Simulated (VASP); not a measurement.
# La3In (Pm-3m) in VASP: further runs, part 2 of 4

VASP 6.6.1. The steps go on from the part before.

**3. Electric field gradients, PBEsol (32.55 Å³/atom)**

This run uses another cell than the first one, of 32.55 Å³/atom.

Input file INCAR:

```
SYSTEM = La3In
PREC     = Accurate       ! precision mode
ENCUT    = 520            ! plane-wave cutoff, eV
EDIFF    = 1E-8           ! SCF threshold, eV
ISMEAR   = -1             ! smearing method
SIGMA    = 0.05           ! smearing width, eV
LREAL    = .False.        ! projectors in reciprocal space
LASPH    = .True.         ! aspherical terms in the spheres
NELM     = 100            ! most SCF steps
ALGO     = Normal         ! electronic algorithm
ISIF     = 2              ! what is computed and relaxed
LWAVE    = .False.        ! write WAVECAR
LCHARG   = .False.        ! write CHGCAR
GGA      = PS             ! functional
LEFG     = .True.       
NBANDS   = 31             ! bands
```

Input file KPOINTS:

```
Automatic mesh
0
Gamma
  7 7 7
  0 0 0
```

Input file POSCAR:

```
La3In
1.0
    5.0683918462      0.0000000000      0.0000000000
    0.0000000000      5.0683918462      0.0000000000
    0.0000000000      0.0000000000      5.0683918462
La In
3 1
Direct
    0.0000000000      0.5000000000      0.5000000000
    0.5000000000      0.0000000000      0.5000000000
    0.5000000000      0.5000000000      0.0000000000
    0.0000000000      0.0000000000      0.0000000000
```

Potentials or basis: VASP PAW PBE potentials, release 64 (La, In_d).

Started as:

```bash
> cat potpaw_PBE.64/La/POTCAR potpaw_PBE.64/In_d/POTCAR > POTCAR
> mpirun -np 1 vasp_std > vasp.out
```

OUTCAR:

```text
SYSTEM = La3In
   PREC = Accurate
   ENCUT = 520
   EDIFF = 1E-8
   ISMEAR = -1
   LREAL = .False.
   LASPH = .True.
   NELM = 100
   ISIF = 2
   GGA = PS

 ion  position               nearest neighbor table
   1  0.000  0.500  0.500-   2 3.58   3 3.58   4 3.58   3 3.58   4 3.58   2 3.58   4 3.58   4 3.58
                             2 3.58   3 3.58   3 3.58   2 3.58
   2  0.500  0.000  0.500-   1 3.58   3 3.58   4 3.58   3 3.58   4 3.58   1 3.58   3 3.58   3 3.58
                             1 3.58   4 3.58   4 3.58   1 3.58
   3  0.500  0.500  0.000-   1 3.58   2 3.58   4 3.58   1 3.58   2 3.58   2 3.58   4 3.58   2 3.58
                             1 3.58   4 3.58   1 3.58   4 3.58
   4  0.000  0.000  0.000-   1 3.58   2 3.58   3 3.58   1 3.58   2 3.58   1 3.58   3 3.58   1 3.58
                             2 3.58   3 3.58   2 3.58   3 3.58

  LATTYP: Found a simple cubic cell.
 ALAT       =     5.0683918462

  Lattice vectors:

 A1 = (   5.0683918462,   0.0000000000,   0.0000000000)
 A2 = (   0.0000000000,   5.0683918462,   0.0000000000)
 A3 = (   0.0000000000,   0.0000000000,   5.0683918462)

Analysis of symmetry for initial positions (statically):
=====================================================================
 Subroutine PRICEL returns:
 Original cell was already a primitive cell.

 Routine SETGRP: Setting up the symmetry group for a
 simple cubic supercell.

 Subroutine GETGRP returns: Found 48 space group operations
 (whereof 48 operations were pure point group operations)
 out of a pool of 48 trial point group operations.

The static configuration has the point symmetry O_h .

Analysis of symmetry for dynamics (positions and initial velocities):
=====================================================================
 Subroutine PRICEL returns:
 Original cell was already a primitive cell.

 Routine SETGRP: Setting up the symmetry group for a
 simple cubic supercell.

 Subroutine GETGRP returns: Found 48 space group operations
 (whereof 48 operations were pure point group operations)
 out of a pool of 48 trial point group operations.

The dynamic configuration has the point symmetry O_h .

 Subroutine INISYM returns: Found 48 space group operations
 (whereof 48 operations are pure point group operations),
 and found     1 'primitive' translations

----------------------------------------------------------------------------------------

                                     Primitive cell

  volume of cell :     130.1999

  direct lattice vectors                    reciprocal lattice vectors
     5.068391846  0.000000000  0.000000000     0.197301241  0.000000000  0.000000000
     0.000000000  5.068391846  0.000000000     0.000000000  0.197301241  0.000000000
     0.000000000  0.000000000  5.068391846     0.000000000  0.000000000  0.197301241

  length of vectors
     5.068391846  5.068391846  5.068391846     0.197301241  0.197301241  0.197301241

  position of ions in fractional coordinates (direct lattice)
     0.000000000  0.500000000  0.500000000
     0.500000000  0.000000000  0.500000000
[... 90 lines left out ...]
   EFERMI =   0.00;   METHOD = LEGACY
   ISMEAR =    -1;   SIGMA  =   0.05  broadening in eV -4-tet -1-fermi 0-gaus
   EFERMI_NEDOS =   21; number of points for ismear=-14 and -15
   IALGO  =     38    algorithm
   IMIX   =      4    mixing-type and parameters
     AMIX     =   0.40;   BMIX     =  1.00
     AMIX_MAG =   1.60;   BMIX_MAG =  1.00
  volume/ion in A,a.u.               =      32.55       219.66
  Fermi-wavevector in a.u.,A,eV,Ry     =   1.157330  2.187037 18.223820  1.339413
  Thomas-Fermi vector in A             =   2.293942
   LORBIT       =      0    0 simple, 1 ext, 2 COOP (PROOUT), +10 PAW based schemes
   GGA     = PS    functional components
   LHFCALC =     F    Hartree Fock is set to
   AEXX    =    0.0000 exact exchange contribution
   IVDW    =     0    specifies the selected vdW correction
   LEPSILON=     F    determine dielectric tensor
   LRPA    =     F    only Hartree local field effects (RPA)
 non-spin polarized calculation
  energy-cutoff  :      520.00
  volume of cell :      130.20
 maximum number of plane-waves:      3531
 NGX is ok and might be reduce to    40
   NGX = 19   NGY = 19   NGZ = 19

 number of electron      45.9999998 magnetization

 Free energy of the ion-electron system (eV)
  ---------------------------------------------------
  ext. energy  EPLUGINS =         0.00000000
  ---------------------------------------------------
  free energy    TOTEN  =       -20.30233772 eV

  energy without entropy =      -20.25434393  energy(sigma->0) =      -20.27834082

 E-fermi :   8.0570     XC(G=0): -10.0511

 val. band max:        8.0563558692   @ k =   0.4286   0.4286   0.1429
 cond. band min:       8.0704716815   @ k =   0.4286   0.2857   0.2857
 fundamental gap:      0.0141158123
 Fermi energy:         8.0570400692

 k-point     1 :       0.0000    0.0000    0.0000
  band No.  band energies     occupation
      1     -24.7732      2.00000
      2     -24.4513      2.00000
      3     -24.4513      2.00000
      4      -9.0065      2.00000
      5      -9.0065      2.00000
      6      -9.0065      2.00000
[... 669 lines left out ...]
     30       9.7903      0.00000
     31       9.7966      0.00000

------------------------ aborting loop because EDIFF is reached ----------------------------------------

  FORCE on cell =-STRESS in cart. coord.  units (eV):
  Direction    XX          YY          ZZ          XY          YZ          ZX
  --------------------------------------------------------------------------------------
  -------------------------------------------------------------------------------------
  Total       -1.8837321     -1.8837321     -1.8837321      0.0000000     -0.0000000      0.0000000
  in kB      -23.1803062    -23.1803062    -23.1803062      0.0000000     -0.0000000      0.0000000
  external PRESSURE =     -23.1803062 kB  Pullay stress =       0.0000000 kB

 VOLUME and BASIS-vectors are now :
 -----------------------------------------------------------------------------
  energy-cutoff  :      520.00
  volume of cell :      130.20
      direct lattice vectors                 reciprocal lattice vectors
     5.068391846  0.000000000  0.000000000     0.197301241  0.000000000  0.000000000
     0.000000000  5.068391846  0.000000000     0.000000000  0.197301241  0.000000000
     0.000000000  0.000000000  5.068391846     0.000000000  0.000000000  0.197301241

 POSITION                                       TOTAL-FORCE (eV/Angst)
 -----------------------------------------------------------------------------------
      0.00000      2.53420      2.53420         0.000000      0.000000      0.000000
      2.53420      0.00000      2.53420         0.000000      0.000000      0.000000
      2.53420      2.53420      0.00000         0.000000      0.000000      0.000000
      0.00000      0.00000      0.00000         0.000000      0.000000      0.000000
 -----------------------------------------------------------------------------------
    total drift:                                0.000000     -0.000000     -0.000000

  FREE ENERGIE OF THE ION-ELECTRON SYSTEM (eV)
  ---------------------------------------------------
  free  energy   TOTEN  =       -20.3023377230 eV

  energy  without entropy=      -20.2543439269  energy(sigma->0) =      -20.27834082

 Electric field gradients (V/A^2)
---------------------------------------------------------------------
 ion       V_xx      V_yy      V_zz      V_xy      V_xz      V_yz
---------------------------------------------------------------------
   1     135.482   -67.741   -67.741     0.000     0.000     0.000
   2     -67.741   135.482   -67.741     0.000     0.000     0.000
   3     -67.741   -67.741   135.482    -0.000     0.000     0.000
   4       0.000     0.000    -0.000     0.000    -0.000     0.000
---------------------------------------------------------------------

 Electric field gradients after diagonalization (V/A^2)
 (convention: |V_zz| > |V_xx| > |V_yy|)
----------------------------------------------------------------------
 ion       V_xx      V_yy      V_zz     asymmetry (V_yy - V_xx)/ V_zz
----------------------------------------------------------------------
   1     -67.741   -67.741   135.482       0.000
   2     -67.741   -67.741   135.482       0.000
   3     -67.741   -67.741   135.482       0.000
   4       0.000    -0.000     0.000      -0.596
----------------------------------------------------------------------

           NMR quadrupolar parameters

 Cq : quadrupolar parameter    Cq=e*Q*V_zz/h
 eta: asymmetry parameters     (V_yy - V_xx)/ V_zz
 Q  : nuclear electric quadrupole moment in mb (millibarn)
----------------------------------------------------------------------
 ion       Cq(MHz)       eta       Q (mb)
----------------------------------------------------------------------
   1       0.328       0.000       1.000
   2       0.328       0.000       1.000
   3       0.328       0.000       1.000
   4       0.000      -0.596       1.000
----------------------------------------------------------------------
```

Wall time 2.5 min (1 thread of Intel Xeon Platinum 8488C (Sapphire Rapids), shared host); peak memory 0.29 GiB.

What came out:

```yaml
Free_energy: -20.3023 eV
Pressure: -2.3 GPa
Band_gap_on_the_k_mesh: zero (bands 23 and 24 overlap by 1.05 eV)
Largest_electric_field_gradient_by_atom: La +135.5; In +0.0 V/Å²
```

Electric field gradients, principal values (V/Å²):
```tsv
atom	least	middle	greatest (by size)
1 La	-67.741	-67.741	135.482
2 La	-67.741	-67.741	135.482
3 La	-67.741	-67.741	135.482
4 In	0.000	0.000	0.000
```

Caveat: without QUAD_EFG the Cq values of the log hold for a quadrupole moment of 1 mb, not for the nuclei; the PAW data sets were made with another functional, which shifts forces and pressure a little; spin-orbit coupling is left out, which moves the levels of the heavy elements.

(Continued in part 3 of 4.)

The gap in the log of VASP goes by the Fermi energy; the results here count the filled bands.